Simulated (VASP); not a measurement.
# Ta2Se (P4/nmm) in VASP: further runs, part 2 of 2

VASP 6.6.1. The steps go on from the part before.

## 5. Single point, PBEsol (19.06 Å³/atom)

This run uses another cell than the first one, of 19.06 Å³/atom.

Contents of INCAR:

```
SYSTEM = Ta2Se
PREC = Accurate ; ENCUT = 520
EDIFF = 1E-6 ; ISMEAR = 0
SIGMA = 0.1 ; LREAL = .FALSE.
LASPH = .TRUE. ; NELM = 100
ALGO = Normal ; ISIF = 2
LWAVE = .FALSE. ; LCHARG = .FALSE.
GGA = PS ; NBANDS = 37
```

Contents of KPOINTS:

```
regular mesh
0
G
  10 10 4
  0 0 0
```

Contents of POSCAR:

```
Ta2Se
1.0
    3.3630699182      0.0000000000      0.0000000000
    0.0000000000      3.3630699182      0.0000000000
    0.0000000000      0.0000000000     10.1106672238
Ta Se
4 2
Direct
    0.5000000000      0.0000000000      0.7651195869
    0.0000000000      0.5000000000      0.2348804131
    0.5000000000      0.0000000000      0.0743700662
    0.0000000000      0.5000000000      0.9256299338
    0.5000000000      0.0000000000      0.3550846803
    0.0000000000      0.5000000000      0.6449153197
```

Potentials or basis: VASP PAW PBE potentials, release 64 (Ta_pv, Se).

Run with:

```bash
$ cat potpaw_PBE.64/Ta_pv/POTCAR potpaw_PBE.64/Se/POTCAR > POTCAR
$ mpirun -np 1 vasp_std > vasp.out
```

OUTCAR:

```text
SYSTEM = Ta2Se
   PREC = Accurate
   ENCUT = 520
   EDIFF = 1E-6
   ISMEAR = 0
   LREAL = .FALSE.
   LASPH = .TRUE.
   NELM = 100
   ISIF = 2
   GGA = PS

 ion  position               nearest neighbor table
   1  0.500  0.000  0.765-   6 2.67   6 2.67   6 2.67   6 2.67   4 2.88   4 2.88   4 2.88   4 2.88
                             3 3.13
   2  0.000  0.500  0.235-   5 2.67   5 2.67   5 2.67   5 2.67   3 2.88   3 2.88   3 2.88   3 2.88
                             4 3.13
   3  0.500  0.000  0.074-   4 2.81   4 2.81   4 2.81   4 2.81   5 2.84   2 2.88   2 2.88   2 2.88
                             2 2.88   1 3.13
[... 1174 lines left out ...]
  -------------------------------------------------------------------------------------
  Total       -0.5995278     -0.5995278     -0.6113655      0.0000000      0.0000000     -0.0000000
  in kB       -8.3997869     -8.3997869     -8.5656417      0.0000000      0.0000000     -0.0000000
  external PRESSURE =      -8.4550718 kB  Pullay stress =       0.0000000 kB

 VOLUME and BASIS-vectors are now :
 -----------------------------------------------------------------------------
  energy-cutoff  :      520.00
  volume of cell :      114.35
      direct lattice vectors                 reciprocal lattice vectors
     3.363069918  0.000000000  0.000000000     0.297347371  0.000000000  0.000000000
     0.000000000  3.363069918  0.000000000     0.000000000  0.297347371  0.000000000
     0.000000000  0.000000000 10.110667224     0.000000000  0.000000000  0.098905441

 POSITION                                       TOTAL-FORCE (eV/Angst)
 -----------------------------------------------------------------------------------
      1.68153      0.00000      7.73587         0.000000     -0.000000      0.009343
      0.00000      1.68153      2.37480        -0.000000      0.000000     -0.009343
      1.68153      0.00000      0.75193        -0.000000      0.000000     -0.017415
      0.00000      1.68153      9.35874         0.000000      0.000000      0.017415
      1.68153      0.00000      3.59014        -0.000000      0.000000      0.037345
      0.00000      1.68153      6.52052        -0.000000      0.000000     -0.037345
 -----------------------------------------------------------------------------------
    total drift:                               -0.000000      0.000000      0.000000

  FREE ENERGIE OF THE ION-ELECTRON SYSTEM (eV)
  ---------------------------------------------------
  free  energy   TOTEN  =       -60.7817235307 eV

  energy  without entropy=      -60.7614969074  energy(sigma->0) =      -60.77161022
```

OSZICAR:

```text
N       E                     dE             d eps       ncg     rms          rms(c)
DAV:   1     0.512929636359E+03    0.51293E+03   -0.30187E+04  4670   0.150E+03
DAV:   2    -0.392737058424E+02   -0.55220E+03   -0.53951E+03  5335   0.427E+02
DAV:   3    -0.643993198592E+02   -0.25126E+02   -0.24606E+02  5871   0.808E+01
DAV:   4    -0.649607506606E+02   -0.56143E+00   -0.55656E+00  6031   0.115E+01
DAV:   5    -0.649723433136E+02   -0.11593E-01   -0.11568E-01  5963   0.146E+00    0.302E+01
DAV:   6    -0.620103126960E+02    0.29620E+01   -0.20475E+01  6216   0.282E+01    0.147E+01
DAV:   7    -0.616878092111E+02    0.32250E+00   -0.14953E+01  6237   0.154E+01    0.827E+00
DAV:   8    -0.607657492554E+02    0.92206E+00   -0.40386E+00  5970   0.124E+01    0.963E-01
DAV:   9    -0.607832577864E+02   -0.17509E-01   -0.25586E-01  5778   0.271E+00    0.570E-01
DAV:  10    -0.607820747200E+02    0.11831E-02   -0.10606E-02  6119   0.538E-01    0.217E-01
DAV:  11    -0.607817257296E+02    0.34899E-03   -0.11307E-03  6098   0.185E-01    0.753E-02
DAV:  12    -0.607817240662E+02    0.16633E-05   -0.13753E-04  5678   0.602E-02    0.208E-02
DAV:  13    -0.607817237855E+02    0.28072E-06   -0.11816E-05  6178   0.185E-02    0.697E-03
DAV:  14    -0.607817235307E+02    0.25478E-06   -0.11744E-06  3709   0.627E-03
   1 F= -.60781724E+02 E0= -.60771610E+02  d E =-.202266E-01
```

It took 1.7 min on 1 thread of Intel Xeon 6975P-C (Granite Rapids), shared host; peak memory 0.37 GiB.

Results:

| Quantity | Value |
| --- | --- |
| Free energy | -60.7817 eV |
| Pressure | -0.8 GPa |
| Largest force | 0.037 eV/Å |
| Band gap on the k mesh | zero (bands 28 and 29 overlap by 0.37 eV) |

Forces on the atoms (eV/Å):
```
Ta   0.000  0.000  0.009
Ta   0.000  0.000 -0.009
Ta   0.000  0.000 -0.017
Ta   0.000  0.000  0.017
Se   0.000  0.000  0.037
Se   0.000  0.000 -0.037
```

Caveat: the PAW data sets were made with another functional, which shifts forces and pressure a little; spin-orbit coupling is left out, which moves the levels of the heavy elements.

## 6. Single point, PBEsol (19.61 Å³/atom)

This run uses another cell than the first one, of 19.61 Å³/atom.

Contents of INCAR:

```
PREC     = Accurate       # precision mode
ENCUT    = 520            # plane-wave cutoff, eV
EDIFF    = 1E-6           # SCF threshold, eV
ISMEAR   = 0              # smearing method
SIGMA    = 0.1            # smearing width, eV
LREAL    = F              # projectors in reciprocal space
LASPH    = T              # aspherical terms in the spheres
NELM     = 100            # most SCF steps
ALGO     = Normal         # electronic algorithm
ISIF     = 2              # what is computed and relaxed
LWAVE    = F              # write WAVECAR
LCHARG   = F              # write CHGCAR
GGA      = PS             # functional
NBANDS   = 37             # bands
```

Contents of KPOINTS:

```
regular mesh
0
Gamma
  10 10 4
```

Contents of POSCAR:

```
Ta2Se
1.0
    3.3648301828      0.0000000000      0.0000000000
    0.0000000000      3.3648301828      0.0000000000
    0.0000000000      0.0000000000     10.3942688998
Ta Se
4 2
Direct
    0.5000000000      0.0000000000      0.7716753516
    0.0000000000      0.5000000000      0.2283246484
    0.5000000000      0.0000000000      0.0723883676
    0.0000000000      0.5000000000      0.9276116324
    0.5000000000      0.0000000000      0.3457704353
    0.0000000000      0.5000000000      0.6542295647
```

Potentials or basis: VASP PAW PBE potentials, release 64 (Ta_pv, Se).

Run with:

```bash
$ cat potpaw_PBE.64/Ta_pv/POTCAR potpaw_PBE.64/Se/POTCAR > POTCAR
$ mpirun -np 1 vasp_std > vasp.out
```

Wall time 1.8 min (1 thread of Intel Xeon 6975P-C (Granite Rapids), shared host); peak memory 0.38 GiB.

It converged, with:

| Property | Result |
| --- | --- |
| Free energy | -60.7545 eV |
| Pressure | -1.2 GPa |
| Largest force | 0.038 eV/Å |
| Band gap on the k mesh | zero (bands 28 and 29 overlap by 0.33 eV) |

Forces in eV/Å, atoms in the order of the input:
```
Ta   0.000  0.000  0.015
Ta   0.000  0.000 -0.015
Ta   0.000  0.000 -0.011
Ta   0.000  0.000  0.011
Se   0.000  0.000  0.038
Se   0.000  0.000 -0.038
```

Levels at points of the mesh, in eV from the Fermi level:
```
           k point  band 25  band 26  band 27  band 28  band 29  band 30  band 31  band 32
(0.00, 0.00, 0.00)    -1.18    -0.18     0.22     0.22     0.40     0.40     0.70     1.19
(0.50, 0.00, 0.00)    -1.44    -1.44    -1.17    -1.17     0.65     0.65     1.40     1.40
(0.50, 0.50, 0.00)    -1.86    -1.86    -0.36    -0.36     1.28     1.28     2.78     2.78
(0.00, 0.00, 0.50)    -1.17    -0.18     0.22     0.22     0.39     0.39     0.57     0.70
(0.50, 0.00, 0.50)    -1.45    -1.45    -1.09    -1.09     0.77     0.77     1.47     1.47
(0.50, 0.50, 0.50)    -1.86    -1.86    -0.34    -0.34     0.95     0.95     2.87     2.87
```

Caveat: the PAW data sets were made with another functional, which shifts forces and pressure a little; spin-orbit coupling is left out, which moves the levels of the heavy elements.

## 7. Overview

```tsv
cell	gap on the mesh (eV)	pressure (GPa)	largest force (eV/Å)
a = 3.334, b = 3.334, c = 9.388 Å, 6 atoms, atomic positions A	none	5.3	0.04
a = 3.349, b = 3.349, c = 9.604 Å, 6 atoms, atomic positions B	none	2.3	0.04
a = 3.358, b = 3.358, c = 9.848 Å, 6 atoms, atomic positions C	none	0.3	0.04
a = 3.363, b = 3.363, c = 10.111 Å, 6 atoms, atomic positions D	none	-0.8	0.04
a = 3.365, b = 3.365, c = 10.394 Å, 6 atoms, atomic positions E	none	-1.2	0.04
```

Alike in all rows: task single point; level PBEsol; potentials or basis VASP PAW PBE potentials, release 64 (Ta_pv, Se); no spin polarisation; k mesh 10 × 10 × 4; cutoff (eV) 520; smearing gaussian 0.1 eV.

Caveats: the PAW data sets were made with another functional, which shifts forces and pressure a little; spin-orbit coupling is left out, which moves the levels of the heavy elements; the cell stands under pressure (at least some runs).

Total energies depend on the potentials used, so only differences within one code and one set of settings carry meaning.
